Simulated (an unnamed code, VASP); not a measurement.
# ZnBr2: VASP beside the unnamed code, part 3 of 3

Wanted: the spread between two codes on one cell, functional and k mesh. The cell is taken from a series of VASP runs on this material, whose earlier steps may have relaxed, scaled or displaced it; both programs get it as it stands.

VASP 6.6.1 and the unnamed code.

So far: The structure; the unnamed code: zone-centre phonons, PBEsol; VASP: zone-centre phonons, PBEsol.

## Step 3: VASP: zone-centre phonons, PBEsol (continued)

Level of this step: PBEsol; plane waves and PAW (Zn, Br) (VASP).

Numbers of over 12 decimals in the logs are rounded to 6 here.

From OUTCAR (step 3):

```text
ion  position               nearest neighbor table
   1  0.000  0.000  0.000-   2 2.42   3 2.42   3 2.83   3 2.83   2 2.83   2 2.83
   2  0.270  0.270  0.797-   1 2.42   1 2.83   1 2.83
   3  0.730  0.730  0.203-   1 2.42   1 2.83   1 2.83

  LATTYP: Found a base centered monoclinic cell.
 ALAT       =     6.3209400000
 B/A-ratio  =     0.6772828092
 C/A-ratio  =     1.1178119037
 COS(beta)  =    -0.1755924679

 Subroutine GETGRP returns: Found  4 space group operations
 (whereof  4 operations were pure point group operations)

The static configuration has the point symmetry C_2h.

 Found    242 irreducible k-points:

   k-points           NKPTS =    242   k-points in BZ     NKDIM =    242   number of bands    NBANDS=     19

   dimension x,y,z NGX =    28 NGY =   28 NGZ =   48
   dimension x,y,z NGXF=    56 NGYF=   56 NGZF=   96

   ENCUT  =  400.0 eV  29.40 Ry    5.42 a.u.   6.22  6.22 11.52*2*pi/ulx,y,z

   NELECT =      26.0000    total number of electrons

 k-points in reciprocal lattice and weights: Automatic mesh
   0.00000000  0.00000000  0.00000000       0.001
   0.08333333  0.00000000  0.00000000       0.005
   0.16666667  0.00000000  0.00000000       0.005
   0.25000000  0.00000000  0.00000000       0.005
   0.33333333  0.00000000  0.00000000       0.005
   0.41666667  0.00000000  0.00000000       0.005
   0.50000000  0.00000000  0.00000000       0.002
   0.08333333  0.08333333  0.00000000       0.002
   0.16666667  0.08333333 -0.00000000       0.005
[...]
-0.41666667  0.41666667  0.50000000       0.002
   0.50000000  0.50000000  0.50000000       0.001

 average (electrostatic) potential at core
       1 -38.8093       2 -65.3933       3 -65.3933

  Total       -0.9695560     -1.8108678     -0.1687945      0.0000000      0.0000000      0.0021575
  in kB      -16.5055617    -30.8279157     -2.8735297      0.0000000      0.0000000      0.0367285
  external PRESSURE =     -16.7356691 kB  Pullay stress =       0.0000000 kB

  energy-cutoff  :      400.00
  volume of cell :       94.11
      direct lattice vectors                 reciprocal lattice vectors
     3.160470000 -2.140532000  0.000000000     0.158204318 -0.233586791  0.028217910
     3.160470000  2.140532000  0.000000000     0.158204318  0.233586791  0.028217910
    -1.240670000  0.000000000  6.955843000     0.000000000  0.000000000  0.143764027

 POSITION                                       TOTAL-FORCE (eV/Angst)
 -----------------------------------------------------------------------------------
      0.00000      0.00000      0.00000         0.000000      0.000000      0.000000
      0.72001      0.00000      5.54361        -0.001559      0.000000      0.000003
      4.36026      0.00000      1.41223         0.001559      0.000000     -0.000003
 -----------------------------------------------------------------------------------
    total drift:                               -0.000000     -0.000000     -0.000000

 MACROSCOPIC STATIC DIELECTRIC TENSOR (including local field effects in DFT)
 ------------------------------------------------------
           4.052519     0.000000    -0.054345
           0.000000     3.924254     0.000000
          -0.054344     0.000000     2.689055
 ------------------------------------------------------

 PIEZOELECTRIC TENSOR (including local field effects)  for field in x, y, z        (C/m^2)
          XX          YY          ZZ          XY          YZ          ZX
  --------------------------------------------------------------------------------
  x     0.00000     0.00000     0.00000     0.00000     0.00000     0.00000
  y     0.00000     0.00000     0.00000     0.00000     0.00000     0.00000
  z     0.00000     0.00000     0.00000     0.00000     0.00000     0.00000

 BORN EFFECTIVE CHARGES (including local field effects) (in |e|, cummulative output)
 ---------------------------------------------------------------------------------
 ion    1
    1     2.66756     0.00000     0.02412
    2     0.00000     2.83169     0.00000
    3    -0.06945     0.00000     1.05759
 ion    2
    1    -1.33378     0.00000    -0.01206
    2     0.00000    -1.41585     0.00000
    3     0.03472     0.00000    -0.52880
 ion    3
    1    -1.33378     0.00000    -0.01206
    2     0.00000    -1.41585     0.00000
    3     0.03472     0.00000    -0.52880

 Eigenvectors and eigenvalues of the dynamical matrix
 ----------------------------------------------------

   1 f  =    7.524659 THz    47.278827 2PiTHz  250.995608 cm-1    31.119475 meV
             X         Y         Z           dx          dy          dz
      0.000000  0.000000  0.000000    -0.551741   -0.000000    0.636701
      0.720014  0.000000  5.543610     0.249611    0.000000   -0.287735
      4.360256  0.000000  1.412233     0.249611   -0.000000   -0.287735

   2 f  =    4.640623 THz    29.157894 2PiTHz  154.794521 cm-1    19.192066 meV
             X         Y         Z           dx          dy          dz
      0.000000  0.000000  0.000000    -0.000000   -0.000000    0.000000
      0.720014  0.000000  5.543610     0.274183    0.000000   -0.651785
      4.360256  0.000000  1.412233    -0.274183   -0.000000    0.651785

   3 f  =    2.915484 THz    18.318527 2PiTHz   97.250080 cm-1    12.057468 meV
             X         Y         Z           dx          dy          dz
      0.000000  0.000000  0.000000     0.642780    0.000000    0.558679
      0.720014  0.000000  5.543610    -0.280867    0.000000   -0.241805
      4.360256  0.000000  1.412233    -0.280867   -0.000000   -0.241805

   4 f  =    2.168899 THz    13.627594 2PiTHz   72.346680 cm-1     8.969841 meV
             X         Y         Z           dx          dy          dz
      0.000000  0.000000  0.000000     0.000000   -0.000000   -0.000000
      0.720014  0.000000  5.543610     0.651785   -0.000000    0.274183
      4.360256  0.000000  1.412233    -0.651785    0.000000   -0.274183

   5 f  =    2.134896 THz    13.413947 2PiTHz   71.212464 cm-1     8.829216 meV
             X         Y         Z           dx          dy          dz
      0.000000  0.000000  0.000000     0.000000    0.000000    0.000000
      0.720014  0.000000  5.543610    -0.000000   -0.707107   -0.000000
      4.360256  0.000000  1.412233     0.000000    0.707107    0.000000

   6 f  =    0.050495 THz     0.317269 2PiTHz    1.684328 cm-1     0.208830 meV
             X         Y         Z           dx          dy          dz
      0.000000  0.000000  0.000000     0.000000    0.558157   -0.000000
      0.720014  0.000000  5.543610     0.000000    0.586712   -0.000000
      4.360256  0.000000  1.412233     0.000000    0.586712   -0.000000

   7 f/i=    0.001196 THz     0.007513 2PiTHz    0.039886 cm-1     0.004945 meV
             X         Y         Z           dx          dy          dz
      0.000000  0.000000  0.000000    -0.399522    0.000000    0.361392
      0.720014  0.000000  5.543610    -0.441793    0.000000    0.399635
      4.360256  0.000000  1.412233    -0.441793    0.000000    0.399635

   8 f/i=    0.051111 THz     0.321142 2PiTHz    1.704889 cm-1     0.211379 meV
             X         Y         Z           dx          dy          dz
      0.000000  0.000000  0.000000    -0.350426    0.000000   -0.389725
      0.720014  0.000000  5.543610    -0.404509    0.000000   -0.446128
      4.360256  0.000000  1.412233    -0.404509    0.000000   -0.446128

   9 f/i=    2.187106 THz    13.741995 2PiTHz   72.954017 cm-1     9.045141 meV
             X         Y         Z           dx          dy          dz
      0.000000  0.000000  0.000000    -0.000000   -0.829735   -0.000000
      0.720014  0.000000  5.543610    -0.000000    0.394677   -0.000000
      4.360256  0.000000  1.412233    -0.000000    0.394677   -0.000000

 MACROSCOPIC STATIC DIELECTRIC TENSOR IONIC CONTRIBUTION
 ------------------------------------------------------
           5.465450     0.000000     1.292960
           0.000000    -0.000000    -0.000000
           1.292960    -0.000000     0.617470
 ------------------------------------------------------

 ELASTIC MODULI CONTR FROM IONIC RELAXATION (kBar)
 Direction    XX          YY          ZZ          XY          YZ          ZX
 --------------------------------------------------------------------------------
 XX        -238.7804   -200.1278   -288.9300      0.0000     -0.0000    166.1209
 YY        -200.1278   -189.9296   -200.8060      0.0000     -0.0000    177.8409
 ZZ        -288.9300   -200.8060   -426.6520      0.0000     -0.0000    129.0793
 XY           0.0000      0.0000      0.0000   -123.2599     95.1431     -0.0000
 YZ          -0.0000     -0.0000     -0.0000     95.1431    -73.4400      0.0000
 ZX         166.1209    177.8409    129.0793     -0.0000      0.0000   -182.7319
 --------------------------------------------------------------------------------

 PIEZOELECTRIC TENSOR IONIC CONTR  for field in x, y, z        (C/m^2)
          XX          YY          ZZ          XY          YZ          ZX
  --------------------------------------------------------------------------------
  x     0.00000    -0.00000     0.00000     0.00000    -0.00000     0.00000
  y    -0.00000    -0.00000     0.00000     0.00000    -0.00000     0.00000
  z     0.00000     0.00000     0.00000     0.00000    -0.00000    -0.00000
```

Energies printed during the response cycles are not total energies of the cell. With imaginary modes the cell is no minimum, so the ionic parts of its dielectric, piezoelectric and elastic tensors have no meaning.

## Step 4: Comparison

Known differences besides the potentials themselves: the cutoff is 420 eV in the unnamed code and 400 eV in VASP; the unnamed code makes its cores anew for this functional, VASP keeps those of its PBE data sets; VASP leaves aspherical gradient terms in its spheres out (LASPH is not set), the unnamed code keeps them. Total energies have different zeros and are not compared.

Compared:

| quantity | unnamed code | VASP | difference |
| --- | --- | --- | --- |
| ε∞ xx | 4.08 | 4.05 | +0.73 % |
| ε∞ yy | 3.94 | 3.92 | +0.34 % |
| ε∞ zz | 2.69 | 2.69 | +0.11 % |
| Born charge of Zn1 (mean of the diagonal) (e) | 2.19 | 2.19 | +0.01 |
| Born charge of Br2 (mean of the diagonal) (e) | -1.10 | -1.09 | 0.00 |
| optical mode 1 (imaginary, printed as negative) (cm⁻¹) | -75.9 | -73.0 | -2.9 |
| optical mode 2 (cm⁻¹) | 71.0 | 71.2 | -0.35 % |
| optical mode 3 (cm⁻¹) | 71.5 | 72.3 | -1.20 % |
| optical mode 4 (cm⁻¹) | 93.7 | 97.3 | -3.70 % |
| optical mode 5 (cm⁻¹) | 153.8 | 154.8 | -0.64 % |
| optical mode 6 (cm⁻¹) | 248.2 | 251.0 | -1.11 % |

Modes are paired by rising frequency and degeneracy, not by their patterns, so a pair may still set unlike modes beside each other.

## Step 5: VASP: band structure, HSE06

Levels along a path test the potential and the projectors away from the mesh points.

The run reads the wave functions of an earlier VASP run, which isn't shown here.

Contents of INCAR:

```
SYSTEM = ZnBr2
PREC = Accurate
ENCUT = 400
EDIFF = 1E-06
NELM = 100
ISMEAR = 0
SIGMA = 0.02
LREAL = .FALSE.
ALGO = Normal
LHFCALC = .TRUE.
AEXX = 0.25
GGA = PE
HFSCREEN = 0.2
LASPH = .TRUE.
NBANDS = 19
PRECFOCK = Fast
LORBIT = 11
LWAVE = .FALSE.
LCHARG = .FALSE.
KPAR = 4
ISIF = 2
```

Contents of POSCAR:

```
ZnBr2
1.0
    3.1604700000     -2.1405320000      0.0000000000
    3.1604700000      2.1405320000      0.0000000000
   -1.2406700000      0.0000000000      6.9558430000
Zn Br
1 2
Direct
    0.0000000000      0.0000000000      0.0000000000
    0.2703384834      0.2703384834      0.7969717345
    0.7296615166      0.7296615166      0.2030282655
```

Contents of KPOINTS:

```
Automatic mesh
0
Gamma
4 4 2
0 0 0
```

Contents of KPOINTS_OPT:

```
Line mode
8
Line-mode
Reciprocal
  0.00000000   0.00000000   0.00000000 GAMMA
 -0.50000000  -0.50000000   0.00000000 Y

 -0.50000000  -0.50000000   0.00000000 Y
 -0.52461403  -0.52461403   0.31338310 F

 -0.52461403  -0.52461403   0.31338310 F
 -0.50000000  -0.50000000   0.50000000 L

 -0.50000000  -0.50000000   0.50000000 L
 -0.65026107  -0.34973893   0.50000000 I

 -0.34973893   0.34973893   0.50000000 I1
  0.00000000   0.00000000   0.50000000 Z

  0.00000000   0.00000000   0.50000000 Z
 -0.47538597  -0.47538597   0.68661690 F1

 -0.50000000  -0.50000000   0.00000000 Y
 -0.63167368  -0.36832632   0.00000000 X1

 -0.36832632   0.36832632   0.00000000 X
  0.00000000   0.00000000   0.00000000 GAMMA

  0.00000000   0.00000000   0.00000000 GAMMA
 -0.50000000   0.00000000   0.00000000 N

 -0.50000000   0.00000000   0.50000000 M
  0.00000000   0.00000000   0.00000000 GAMMA
```

Potentials, in the order of the species: Zn and Br (PBE family, release 64).

Command:

```bash
> mpirun -np 4 vasp_std
```

The program printed:

```text
[banner, memory and clock lines left out]
running    4 mpi-ranks, on    1 nodes
[...]
LDA part: xc-table for (Slater+PW92), standard interpolation
 found WAVECAR, reading the header
 POSCAR, INCAR and KPOINTS ok, starting setup
[...]
reading WAVECAR
 the WAVECAR file was read successfully
 initial charge from wavefunction
 entering main loop
       N       E                     dE             d eps       ncg     rms          rms(c)
DAV:   1    -0.865405522504E+01   -0.86541E+01   -0.81143E-01   616   0.211E+01    0.167E+00
DAV:   2    -0.864484369334E+01    0.92115E-02   -0.17120E-01   602   0.619E+00    0.852E-01
DAV:   3    -0.864260902897E+01    0.22347E-02   -0.21089E-02   710   0.181E+00    0.448E-01
DAV:   4    -0.864227696639E+01    0.33206E-03   -0.18744E-03   568   0.382E-01    0.255E-01
[...]
DAV:   8    -0.864209896563E+01    0.44872E-05   -0.37510E-06   596   0.149E-02    0.271E-02
DAV:   9    -0.864209749972E+01    0.14659E-05   -0.10334E-06   412   0.861E-03    0.156E-02
DAV:  10    -0.864209697241E+01    0.52731E-06   -0.40754E-07   293   0.591E-03
   1 F= -.86420970E+01 E0= -.86420970E+01  d E =-.154549E-11
 Start KPOINTS_OPT (optional k-point list driver)
k-point batch [1-14\80]
       N       E                     dE             ncg
DAV:   1    -0.517090747156E+01   -0.76944E+04      532
DAV:   2    -0.250040727848E+04   -0.24952E+04      578
DAV:   3    -0.280236823177E+04   -0.30196E+03      604
DAV:   4    -0.281124627197E+04   -0.88780E+01      586
DAV:   5    -0.281134773519E+04   -0.10146E+00      622
DAV:   6    -0.281134895808E+04   -0.12229E-02      627
DAV:   7    -0.281134897912E+04   -0.21034E-04      632
DAV:   8    -0.281134897966E+04   -0.54294E-06      485
[...]
k-point batch [71-80\80]
       N       E                     dE             ncg
DAV:   1     0.152657012687E+04   -0.38525E+04      388
DAV:   2    -0.319189362030E+03   -0.18458E+04      415
DAV:   3    -0.537733876388E+03   -0.21854E+03      430
DAV:   4    -0.543557143930E+03   -0.58233E+01      452
DAV:   5    -0.543620938586E+03   -0.63795E-01      446
DAV:   6    -0.543621845911E+03   -0.90732E-03      462
DAV:   7    -0.543621862876E+03   -0.16966E-04      478
DAV:   8    -0.543621863346E+03   -0.46958E-06      382
```

Parts of OUTCAR (step 5):

```text
  Total       -0.0911019     -1.0643382      0.2850984      0.0000000      0.0000000     -0.0319441
  in kB       -1.5509035    -18.1191181      4.8534687      0.0000000      0.0000000     -0.5438119
  external PRESSURE =      -4.9388510 kB  Pullay stress =       0.0000000 kB

 POSITION                                       TOTAL-FORCE (eV/Angst)
 -----------------------------------------------------------------------------------
      0.00000      0.00000      0.00000         0.000000      0.000000      0.000000
      0.72001      0.00000      5.54361         0.010449     -0.000000     -0.141153
      4.36026      0.00000      1.41223        -0.010449     -0.000000      0.141153
 -----------------------------------------------------------------------------------
    total drift:                                0.000000     -0.000003      0.000000

  FREE ENERGIE OF THE ION-ELECTRON SYSTEM (eV)
  ---------------------------------------------------
  free  energy   TOTEN  =        -8.6420969724 eV

  energy  without entropy=       -8.6420969724  energy(sigma->0) =       -8.64209697

[... 1 part as in an earlier step ...]

[... 2 further parts left out ...]
[key lines of the parts left out:]
E-fermi :  -1.9316
```

The k-mesh is coarse for exact exchange; levels may shift by about 0.1 eV on a finer one.

## Step 6: unnamed code: band structure, HSE06

The same cell, functional, mesh and smearing now go to the unnamed code, which takes its cutoff from its data sets.

The cell is taken from a series of VASP runs on this material, whose earlier steps may have relaxed, scaled or displaced it; both programs get it as it stands.

Contents of input.yaml:

```yaml
crystal:
  lattice:
    - [3.16047, -2.140532, 0.0]
    - [3.16047, 2.140532, 0.0]
    - [-1.24067, 0.0, 6.955843]
  atoms:
    - { symbol: Zn, position: [0.0, 0.0, 0.0] }
    - { symbol: Br, position: [0.2703384834, 0.2703384834, 0.7969717345] }
    - { symbol: Br, position: [0.7296615166, 0.7296615166, 0.2030282655] }
hamiltonian:
  xc: { exchange: pbe, correlation: pbe, exx: { coeff: 0.25, omega: 0.2 } }
  pseudopotentials: { kind: paw }
kpoints:
  mp_grid: { grid: [4, 4, 2] }
  band_path:
    path:
      - [0.0, 0.0, 0.0]
      - [-0.5, -0.5, 0.0]
      - [-0.5211, -0.5211, 0.26861]
      - [-0.50703, -0.50703, 0.44668]
      - [-0.58586, -0.41414, 0.5]
      - [-0.19985, 0.19985, 0.5]
      - [-0.20374, -0.20374, 0.57998]
      - [-0.53762, -0.46238, 0.0]
      - [-0.31571, 0.31571, 0.0]
      - [0.0, 0.0, 0.0]
      - [-0.5, 0.0, 0.0]
      - [-0.5, 0.0, 0.5]
      - [0.0, 0.0, 0.0]
    npoints: 1
scf:
  occupations: { method: gaussian, width: 0.02 }
  n_extra_bands: 7
output:
  forces: true
  stress: true
  eigenvalues: true
```

Command:

```bash
> dft run input.yaml --threads 4 --pin off --max-ram 9216MiB --backend cpu --events-out ev --progress --plain --runs-dir out
```

The program printed:

```text
[...]
--- Band table (eV; the first three rows and the last of 14) ---
  k-point 0: bands = [... 9 lower, 0.0436, 0.3242, 0.4482, 0.5394, 5.0913, 6.9685, 8.4757, 10.1996, ... 3 higher]
  k-point 1: bands = [... 9 lower, 0.0745, 0.2875, 0.2998, 0.4718, 5.7557, 6.9992, 8.5102, 9.5036, ... 3 higher]
  k-point 2: bands = [... 9 lower, -0.8803, -0.2798, 0.3698, 0.5494, 6.2046, 7.9523, 8.9723, 10.6298, ... 3 higher]
  k-point 13: bands = [... 9 lower, -1.6062, -0.8375, -0.0887, 0.1033, 5.5023, 7.9149, 10.0846, 10.1095, ... 3 higher]
[key lines of the parts left out:]
Free energy (F): -8891.702310 eV
Fermi energy:    2.860231 eV
P = ⅓ Tr σ = -0.3521 GPa (-3.521 kbar)
```

Run time: 32 s. Hardware: 4 threads of Arm Neoverse V1, shared host; peak memory 1.1 GiB; 1.9 min of CPU time.

## Step 7: Differences

What differs besides the data sets and the points named for the pairs above, as far as they apply: exact exchange at q = 0 is treated differently, which shows on coarse meshes; VASP keeps PBE cores, the unnamed code makes them for the functional; VASP takes a coarser grid for exact exchange (PRECFOCK = Fast). Total energies have different zeros and are not compared.

Both answers:

| quantity | unnamed code | VASP | difference |
| --- | --- | --- | --- |
| pressure (GPa) | -0.35 | -0.49 | +0.14 |
| pressure without the unnamed code's Pulay correction (GPa) | -0.44 | -0.49 | +0.05 |
| gap over the path points (eV) | 4.462 | 4.443 | +0.020 |

Forces (eV/Å; atoms numbered as in POSCAR):

| atom | unnamed code x, y, z | VASP x, y, z |
| --- | --- | --- |
| Zn1 | 0.000, 0.000, 0.000 | 0.000, 0.000, 0.000 |
| Br2 | 0.003, 0.000, -0.134 | 0.010, 0.000, -0.141 |
| Br3 | -0.003, 0.000, 0.134 | -0.010, 0.000, 0.141 |

Levels at points of the path, from each program's valence-band top (eV; 4 filled, then empty):

| k (reciprocal lattice) | unnamed code | VASP |
| --- | --- | --- |
| 0.000 0.000 0.000 | -0.59 -0.30 -0.18 -0.09 4.46 6.34 7.85 | -0.58 -0.31 -0.18 -0.09 4.44 6.33 7.84 |
| -0.500 -0.500 0.000 | -2.27 -1.47 -0.66 -0.31 4.66 6.88 8.65 | -2.27 -1.48 -0.66 -0.31 4.65 6.88 8.66 |
| -0.521 -0.521 0.269 | -2.25 -1.46 -0.69 -0.43 4.79 7.12 8.94 | -2.25 -1.46 -0.69 -0.43 4.78 7.11 8.94 |
| -0.507 -0.507 0.447 | -2.24 -1.47 -0.72 -0.52 4.87 7.28 9.39 | -2.24 -1.47 -0.71 -0.52 4.86 7.27 9.40 |
| -0.586 -0.414 0.500 | -2.50 -1.74 -0.65 -0.40 5.28 8.00 8.97 | -2.50 -1.74 -0.65 -0.40 5.27 8.00 8.96 |
| -0.200 0.200 0.500 | -1.80 -1.34 -0.55 -0.29 6.02 8.29 8.97 | -1.80 -1.34 -0.55 -0.30 6.01 8.29 8.96 |
| -0.204 -0.204 0.580 | -1.31 -1.10 -0.52 -0.39 5.76 7.35 8.86 | -1.31 -1.10 -0.53 -0.40 5.75 7.34 8.85 |
| -0.538 -0.462 0.000 | -2.33 -1.50 -0.68 -0.30 4.75 7.04 8.71 | -2.33 -1.51 -0.68 -0.30 4.75 7.04 8.71 |
| -0.316 0.316 0.000 | -2.55 -1.97 -0.58 -0.51 5.89 9.12 9.30 | -2.55 -1.97 -0.58 -0.51 5.88 9.12 9.29 |
| 0.000 0.000 0.000 | -0.59 -0.30 -0.18 -0.09 4.46 6.34 7.85 | -0.58 -0.31 -0.18 -0.09 4.44 6.33 7.84 |

The forces differ by 4.9 meV/Å r.m.s., which is 7.3 % of the r.m.s. force of 0.07 eV/Å (both taken over all components). Among the levels compared at these points, filled levels agree within 4 meV and empty ones within 20 meV. The unnamed code's pressure holds a Pulay correction of 0.09 GPa; VASP's holds none.

## Step 8: Results

| Quantity | Value |
| --- | --- |
| r.m.s. difference of the optical zone-centre modes, each program's sorted by frequency (zone-centre phonons, PBEsol) | 2.3 cm⁻¹ |
| difference in optical mode 4 (zone-centre phonons, PBEsol) | -3.7 % |
| difference in gap over the path points (band structure, HSE06) | 0.020 eV |

What this shows: The difference in gap over the path points is 0.020 eV (band structure, HSE06), within the 0.08 eV picked in this series as the mark of a large difference. Among the rows given in per cent, the largest difference of the zone-centre phonons, PBEsol pair is in optical mode 4, -3.7 %. Such differences can come from data sets, numerical settings and the points named under the comparisons, not from the functional's error against experiment.

[Lines on the potential files, build, host, timing and source positions are cut from VASP's logs without a mark.]

[Logs are printed without paths, hosts, clocks, repeated set-up lines and the standing remarks that a program may print on its own settings, such as how far it seeks lower states.]

[Hosts, paths, dates, database ids (printed as entryN), source tags and the programs' standing remarks are cut or masked in the printed files.]
